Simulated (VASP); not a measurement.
# EuAgBi (P6_3/mmc) in VASP: notebook

The runs below take EuAgBi through single point, with PBEsol.

Everything below comes from runs of VASP 6.6.1. Logs are shortened: lines on timing, memory, paths and dates and some standing lists are left out, and cuts for length are marked.

## (1) The cell of the first run

Symmetry: P6_3/mmc, No. 194, hexagonal system. The conventional cell has a = 4.877 Å, b = 4.877 Å, c = 8.139 Å, α = 90.00°, β = 90.00°, γ = 120.00°. Within 3.7 Å of Bi (site symmetry -6m2) lie 3 Ag at 2.82 Å and 6 Eu at 3.47 Å. Ag (site symmetry -6m2) has 3 Bi at 2.82 Å and 6 Eu at 3.47 Å within 3.7 Å. Eu (site symmetry -3m) has 6 Bi at 3.47 Å and 6 Ag at 3.47 Å and 2 Eu at 4.07 Å within 4.6 Å.

## (2) Single point, PBEsol, collinear spin, ferromagnetic start

File INCAR:

```
PREC     = Accurate       # precision mode
ENCUT    = 520            # plane-wave cutoff, eV
EDIFF    = 1E-7           # SCF threshold, eV
ISMEAR   = -1             # smearing method
SIGMA    = 0.1            # smearing width, eV
LREAL    = F              # projectors in reciprocal space
LASPH    = T              # aspherical terms in the spheres
NELM     = 150            # most SCF steps
ALGO     = Normal         # electronic algorithm
ISIF     = 2              # what is computed and relaxed
LWAVE    = F              # write WAVECAR
LCHARG   = F              # write CHGCAR
ISPIN    = 2              # spin polarisation
MAGMOM   = 0 0 0 0 7 7    # initial moments
LORBIT   = 11             # projections on sites
LMAXMIX  = 6              # l up to which the mixer works
GGA      = PS             # functional
NBANDS   = 56             # bands
```

File KPOINTS:

```
Automatic mesh
0
Gamma
  6 6 3
```

File POSCAR:

```
EuAgBi
1.0
    4.8770017800      0.0000000000      0.0000000000
   -2.4385008900      4.2236074300      0.0000000000
    0.0000000000      0.0000000000      8.1390000000
Bi Ag Eu
2 2 2
Direct
    0.3333333300      0.6666666700      0.2500000000
    0.6666666700      0.3333333300      0.7500000000
    0.3333333300      0.6666666700      0.7500000000
    0.6666666700      0.3333333300      0.2500000000
    0.0000000000      0.0000000000      0.0000000000
    0.0000000000      0.0000000000      0.5000000000
```

Potentials or basis: VASP PAW PBE potentials, release 64 (Bi_d, Ag, Eu).

Run with:

```bash
> cat potpaw_PBE.64/Bi_d/POTCAR potpaw_PBE.64/Ag/POTCAR potpaw_PBE.64/Eu/POTCAR > POTCAR
> mpirun -np 1 vasp_std > vasp.out
```

OUTCAR:

```text
PREC = Accurate
   ENCUT = 520
   EDIFF = 1E-7
   ISMEAR = -1
   LREAL = F
   LASPH = T
   NELM = 150
   ISIF = 2
   ISPIN = 2
   LORBIT = 11
   GGA = PS

 ion  position               nearest neighbor table
   1  0.333  0.667  0.250-   4 2.82   4 2.82   4 2.82   6 3.47   5 3.47   6 3.47   5 3.47   6 3.47
                             5 3.47
   2  0.667  0.333  0.750-   3 2.82   3 2.82   3 2.82   6 3.47   5 3.47   5 3.47   6 3.47   5 3.47
                             6 3.47
   3  0.333  0.667  0.750-   2 2.82   2 2.82   2 2.82   6 3.47   5 3.47   6 3.47   5 3.47   6 3.47
                             5 3.47
   4  0.667  0.333  0.250-   1 2.82   1 2.82   1 2.82   6 3.47   5 3.47   5 3.47   6 3.47   5 3.47
                             6 3.47
   5  0.000  0.000  0.000-   1 3.47   2 3.47   3 3.47   4 3.47   1 3.47   3 3.47   2 3.47   4 3.47
                             2 3.47   4 3.47   1 3.47   3 3.47
   6  0.000  0.000  0.500-   1 3.47   2 3.47   3 3.47   4 3.47   1 3.47   3 3.47   2 3.47   4 3.47
                             2 3.47   4 3.47   1 3.47   3 3.47

  LATTYP: Found a hexagonal cell.
 ALAT       =     4.8770017800
 C/A-ratio  =     1.6688531945

  Lattice vectors:

 A1 = (   4.8770017800,   0.0000000000,   0.0000000000)
 A2 = (  -2.4385008900,   4.2236074300,   0.0000000000)
 A3 = (   0.0000000000,   0.0000000000,   8.1390000000)

Analysis of symmetry for initial positions (statically):
=====================================================================
 Subroutine PRICEL returns:
 Original cell was already a primitive cell.

 Routine SETGRP: Setting up the symmetry group for a
 hexagonal supercell.

 Subroutine GETGRP returns: Found 24 space group operations
 (whereof 12 operations were pure point group operations)
 out of a pool of 24 trial point group operations.

The static configuration has the point symmetry D_3d.
 The point group associated with its full space group is D_6h.

Analysis of symmetry for dynamics (positions and initial velocities):
=====================================================================
 Subroutine PRICEL returns:
 Original cell was already a primitive cell.

 Routine SETGRP: Setting up the symmetry group for a
 hexagonal supercell.

 Subroutine GETGRP returns: Found 24 space group operations
 (whereof 12 operations were pure point group operations)
 out of a pool of 24 trial point group operations.

The dynamic configuration has the point symmetry D_3d.
 The point group associated with its full space group is D_6h.

Analysis of structural, dynamic, and magnetic symmetry:
=====================================================================
 Subroutine PRICEL returns:
 Original cell was already a primitive cell.

 Routine SETGRP: Setting up the symmetry group for a
 hexagonal supercell.

 Subroutine GETGRP returns: Found 24 space group operations
 (whereof 12 operations were pure point group operations)
 out of a pool of 24 trial point group operations.

The overall configuration has the point symmetry D_3d.
 The point group associated with its full space group is D_6h.

 Subroutine INISYM returns: Found 24 space group operations
 (whereof 12 operations are pure point group operations),
 and found     1 'primitive' translations

----------------------------------------------------------------------------------------

                                     Primitive cell

  volume of cell :     167.6515

  direct lattice vectors                    reciprocal lattice vectors
     4.877001780  0.000000000  0.000000000     0.205044010  0.118382214  0.000000000
    -2.438500890  4.223607430  0.000000000     0.000000000  0.236764429  0.000000000
     0.000000000  0.000000000  8.139000000     0.000000000  0.000000000  0.122865217

  length of vectors
     4.877001780  4.877001775  8.139000000     0.236764428  0.236764429  0.122865217

  position of ions in fractional coordinates (direct lattice)
     0.333333330  0.666666670  0.250000000
     0.666666670  0.333333330  0.750000000
     0.333333330  0.666666670  0.750000000
     0.666666670  0.333333330  0.250000000
     0.000000000  0.000000000  0.000000000
     0.000000000  0.000000000  0.500000000

  ion indices of the primitive-cell ions
   primitive index   ion index
                 1           1
                 2           2
                 3           3
                 4           4
                 5           5
                 6           6

----------------------------------------------------------------------------------------

 KPOINTS: Automatic mesh

Automatic generation of k-mesh.
 Grid dimensions read from file:
 generate k-points for:    6    6    3

 Generating k-lattice:

  Cartesian coordinates                     Fractional coordinates (reciprocal lattice)
     0.034174002  0.019730369  0.000000000     0.166666667  0.000000000  0.000000000
     0.000000000  0.039460738  0.000000000     0.000000000  0.166666667  0.000000000
     0.000000000  0.000000000  0.040955072     0.000000000  0.000000000  0.333333333

  Length of vectors
     0.039460738  0.039460738  0.040955072

  Shift w.r.t. Gamma in fractional coordinates (k-lattice)
     0.000000000  0.000000000  0.000000000

 Subroutine IBZKPT returns following result:
 ===========================================

 Found     14 irreducible k-points:

 Following reciprocal coordinates:
            Coordinates               Weight
  0.000000  0.000000  0.000000      1.000000
  0.166667  0.000000  0.000000      6.000000
  0.333333 -0.000000  0.000000      6.000000
  0.500000  0.000000  0.000000      3.000000
  0.166667  0.166667  0.000000      6.000000
  0.333333  0.166667  0.000000     12.000000
  0.333333  0.333333  0.000000      2.000000
  0.000000  0.000000  0.333333      2.000000
  0.166667  0.000000  0.333333     12.000000
  0.333333 -0.000000  0.333333     12.000000
  0.500000  0.000000  0.333333      6.000000
  0.166667  0.166667  0.333333     12.000000
  0.333333  0.166667  0.333333     24.000000
  0.333333  0.333333  0.333333      4.000000
   k-points           NKPTS =     14   k-points in BZ     NKDIM =     14   number of bands    NBANDS=     56
   number of dos      NEDOS =    301   number of ions     NIONS =      6
   total plane-waves  NPLWV =  82944
   dimension x,y,z NGX =    36 NGY =   36 NGZ =   64
   dimension x,y,z NGXF=    72 NGYF=   72 NGZF=  128
   ions per type =               2   2   2
   NGX,Y,Z   is equivalent  to a cutoff of  12.27, 12.27, 13.07 a.u.
   NGXF,Y,Z  is equivalent  to a cutoff of  24.54, 24.54, 26.15 a.u.
 SYSTEM =  unknown system
   PREC   = accura    normal or accurate (medium, high low for compatibility)
   ISTART =      0    job   : 0-new  1-cont  2-samecut
   ICHARG =      2    charge: 1-file 2-atom 10-const
   ISPIN  =      2    spin polarized calculation?
   LNONCOLLINEAR =      F non collinear calculations
   LSORBIT =      F    spin-orbit coupling
   LASPH  =      T    aspherical Exc in radial PAW
   ENCUT  =  520.0 eV  38.22 Ry    6.18 a.u.   9.07  9.07 15.13*2*pi/ulx,y,z
   NELM   =    150;   NELMIN=  2; NELMDL= -5     # of ELM steps
   EDIFF  = 0.1E-06   stopping-criterion for ELM
   LREAL  =      F    real-space projection
   EDIFFG = 0.1E-05   stopping-criterion for IOM
   NSW    =      0    number of steps for IOM
   IBRION =     -1    ionic relax: 0-MD 1-quasi-New 2-CG
   NFREE  =      0    steps in history (QN), initial steepest desc. (CG)
   ISIF   =      2    stress and relaxation
   ISYM   =      2    0-nonsym 1-usesym 2-fastsym
   POTIM  = 0.5000    time-step for ionic-motion
   TEBEG  =    0.0;   TEEND  =   0.0 temperature during run
   PSTRESS=    0.0 pullay stress
   NELECT =      86.0000    total number of electrons
   NUPDOWN=      -1.0000    fix difference up-down
   EMIN   =  10.00;   EMAX   =-10.00  energy-range for DOS
   EFERMI =   0.00;   METHOD = LEGACY
   ISMEAR =    -1;   SIGMA  =   0.10  broadening in eV -4-tet -1-fermi 0-gaus
   EFERMI_NEDOS =   21; number of points for ismear=-14 and -15
   IALGO  =     38    algorithm
   IMIX   =      4    mixing-type and parameters
     AMIX     =   0.40;   BMIX     =  1.00
     AMIX_MAG =   1.60;   BMIX_MAG =  1.00
  volume/ion in A,a.u.               =      27.94       188.56
  Fermi-wavevector in a.u.,A,eV,Ry     =   1.310504  2.476494 23.366941  1.717422
  Thomas-Fermi vector in A             =   2.441030
   LORBIT       =     11    0 simple, 1 ext, 2 COOP (PROOUT), +10 PAW based schemes
   GGA     = PS    functional components
   LHFCALC =     F    Hartree Fock is set to
   AEXX    =    0.0000 exact exchange contribution
   IVDW    =     0    specifies the selected vdW correction
   LEPSILON=     F    determine dielectric tensor
   LRPA    =     F    only Hartree local field effects (RPA)
 spin polarized calculation
  energy-cutoff  :      520.00
  volume of cell :      167.65
 maximum number of plane-waves:      4548
   NGX = 19   NGY = 19   NGZ = 31

 number of electron      86.0000012 magnetization      13.9076405

 Free energy of the ion-electron system (eV)
  ---------------------------------------------------
  ext. energy  EPLUGINS =         0.00000000
  ---------------------------------------------------
  free energy    TOTEN  =       -42.25942948 eV

  energy without entropy =      -42.10955655  energy(sigma->0) =      -42.18449301

 E-fermi :   5.7596     XC(G=0): -10.4355

 val. band max:        5.7526230456   @ k =   0.1667   0.0000   0.0000
 cond. band min:       5.7630452759   @ k =   0.3333  -0.0000   0.3333
 fundamental gap:      0.0104222303
 Fermi energy:         5.7595826626

 spin component 1

 k-point     1 :       0.0000    0.0000    0.0000
  band No.  band energies     occupation
      1     -35.8590      1.00000
      2     -35.8524      1.00000
      3     -16.7152      1.00000
      4     -16.7152      1.00000
      5     -16.7083      1.00000
      6     -16.7083      1.00000
[... 47 lines left out ...]
     54       6.6059      0.00021
[... 753 lines left out ...]
     54       8.2263      0.00000
     55       8.3530      0.00000
 Fermi energy:         5.7595826626

 spin component 2

 k-point     1 :       0.0000    0.0000    0.0000
  band No.  band energies     occupation
      1     -32.7970      1.00000
      2     -32.7883      1.00000
      3     -16.7194      1.00000
      4     -16.7194      1.00000
      5     -16.7163      1.00000
      6     -16.7163      1.00000
[... 47 lines left out ...]
     54      10.1119      0.00000
[... 753 lines left out ...]
     54      10.0418      0.00000
     55      10.0555      0.00000
 [bands above 55 left out]

------------------------ aborting loop because EDIFF is reached ----------------------------------------

  FORCE on cell =-STRESS in cart. coord.  units (eV):
  Direction    XX          YY          ZZ          XY          YZ          ZX
  --------------------------------------------------------------------------------------
  -------------------------------------------------------------------------------------
  Total       -1.5901999     -1.5901999     -2.2944156      0.0000000     -0.0000000      0.0000000
  in kB      -15.1968928    -15.1968927    -21.9267953      0.0000000     -0.0000000      0.0000000
  external PRESSURE =     -17.4401936 kB  Pullay stress =       0.0000000 kB

 VOLUME and BASIS-vectors are now :
 -----------------------------------------------------------------------------
  energy-cutoff  :      520.00
  volume of cell :      167.65
      direct lattice vectors                 reciprocal lattice vectors
     4.877001780  0.000000000  0.000000000     0.205044010  0.118382214  0.000000000
    -2.438500890  4.223607430  0.000000000     0.000000000  0.236764429  0.000000000
     0.000000000  0.000000000  8.139000000     0.000000000  0.000000000  0.122865217

 POSITION                                       TOTAL-FORCE (eV/Angst)
 -----------------------------------------------------------------------------------
     -0.00000      2.81574      2.03475        -0.000000      0.000000      0.000000
      2.43850      1.40787      6.10425         0.000000     -0.000000      0.000000
     -0.00000      2.81574      6.10425        -0.000000      0.000000      0.000000
      2.43850      1.40787      2.03475         0.000000     -0.000000      0.000000
      0.00000      0.00000      0.00000         0.000000     -0.000000      0.000000
      0.00000      0.00000      4.06950        -0.000000     -0.000000      0.000000
 -----------------------------------------------------------------------------------
    total drift:                               -0.000020      0.000012      0.000000

  FREE ENERGIE OF THE ION-ELECTRON SYSTEM (eV)
  ---------------------------------------------------
  free  energy   TOTEN  =       -42.2594294764 eV

  energy  without entropy=      -42.1095565529  energy(sigma->0) =      -42.18449301

 total charge

# of ion       s       p       d       f       tot
--------------------------------------------------
    1        1.430   1.619   9.907   0.000  12.955
    2        1.430   1.619   9.907   0.000  12.955
    3        0.449   0.291   9.154   0.000   9.894
    4        0.449   0.291   9.154   0.000   9.894
    5        2.031   5.709   0.305   6.637  14.682
    6        2.031   5.709   0.305   6.637  14.682
--------------------------------------------------
tot          7.820  15.238  38.731  13.275  75.063

 magnetization (x)

# of ion       s       p       d       f       tot
--------------------------------------------------
    1       -0.002  -0.051   0.006   0.000  -0.047
    2       -0.002  -0.051   0.006   0.000  -0.047
    3        0.001   0.005  -0.002   0.000   0.003
    4        0.001   0.005  -0.002   0.000   0.003
    5       -0.007  -0.100   0.082   6.617   6.591
    6       -0.007  -0.100   0.082   6.617   6.591
--------------------------------------------------
tot         -0.017  -0.293   0.170  13.234  13.094
```

It took 11 min on 1 thread of Intel Xeon (Emerald Rapids), shared host; peak memory 0.49 GiB.

What came out:

```
Free energy                                           : -42.2594 eV
Pressure                                              : -1.7 GPa
Net moment                                            : 13.91 μB per cell
Site moments                                          : Bi -0.05; Ag +0.00; Eu +6.59 μB
Valence electrons inside the program's atomic spheres : Bi 12.96; Ag 9.89; Eu 14.68
```

Stress tensor (GPa, compression positive):
```
-1.52  0.00  0.00
 0.00 -1.52  0.00
 0.00  0.00 -2.19
```

Caveat: the PAW data sets were made with another functional, which shifts forces and pressure a little; spin-orbit coupling is left out, which moves the levels of the heavy elements; semilocal functionals describe open f shells poorly, which spoils levels, moments and volumes. The state reached can hang on the start; a lower one may exist.

(Part 1 of 2 ends here.)
